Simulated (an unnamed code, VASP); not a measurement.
ScZn: VASP beside the unnamed code

Contents of INCAR:

```
  PREC = Accurate
  ENCUT = 500
  EDIFF = 1E-6
  ISMEAR = -1
  SIGMA = 0.05
  LREAL = False
  LASPH = True
  NELM = 120
  ALGO = Normal
  ISIF = 2
  LWAVE = False
  LCHARG = False
  GGA = PS
  NBANDS = 18
  GGA_COMPAT = False
```

Contents of KPOINTS:

```
Automatic mesh
0
Gamma
  4 4 4
```

File POSCAR:

```
ScZn
1.0
    3.3500000000      0.0000000000      0.0000000000
    0.0000000000      3.3500000000      0.0000000000
    0.0000000000      0.0000000000      3.3500000000
Sc Zn
1 1
Direct
    0.0017100000      0.0283500000      0.9890000000
    0.4844400000      0.5052200000      0.5172200000
```

Input for the unnamed code:

```yaml
crystal:
  lattice:
    - [3.35, 0.0, 0.0]
    - [0.0, 3.35, 0.0]
    - [0.0, 0.0, 3.35]
  atoms:
    - { symbol: Sc, position: [0.00171, 0.02835, 0.989] }
    - { symbol: Zn, position: [0.48444, 0.50522, 0.51722] }
basis:
  ecutwfc: 450.0
kpoints:
  mp_grid:
    grid: [4, 4, 4]
hamiltonian:
  xc: pbesol
  pseudopotentials:
    kind: paw
scf:
  max_iter: 85
  occupations:
    method: fermi_dirac
    width: 0.05
output:
  forces: true
  eigenvalues: true
```

Alike in both runs: task single point; functional PBEsol; k mesh 4 × 4 × 4; occupations fermi-dirac, width 0.05 eV; no spin polarisation.

```csv
,VASP,unnamed code
version,VASP 6.6.1,unnamed code
potentials or method,"VASP PAW PBE potentials, release 64 (Sc_sv, Zn), cutoff 500 eV","plane waves, PAW"
valence electrons in the cell,23,23
```

The unnamed code gave:

| Item | Value |
| --- | --- |
| gap on the k mesh at the Fermi level (eV) | none |
| rms of the force components (eV/Å) | 0.260 |

Task: Estimate VASP's values.

Result: gap on the k mesh at the Fermi level (eV): none; rms of the force components (eV/Å): 0.262.

VASP's potentials were made for PBE, not for PBEsol. Atom by atom the forces differ by 0.003 eV/Å (rms over components). A gap of «none» marks a metal or a gap that the smearing closes. The functional is the same, so the differences come from potentials, cutoffs and numerics.

The k mesh is coarse, so the values compare programs but aren't converged.

Time and hardware:

|  | VASP | unnamed code |
| --- | --- | --- |
| wall time | not given | 0.94 s |
| run on | 1 core | 1 thread |
| processor | Intel Xeon 8259CL | Intel Xeon 6975P-C (Granite Rapids) |
| launch command | `mpirun -np 1 vasp_std > vasp.out` | not recorded |

Each time is that of a single run on a host shared with other jobs, which can slow it. A time includes anything else that the run computed. The unnamed code was a development build. These times show the scale of the cost.
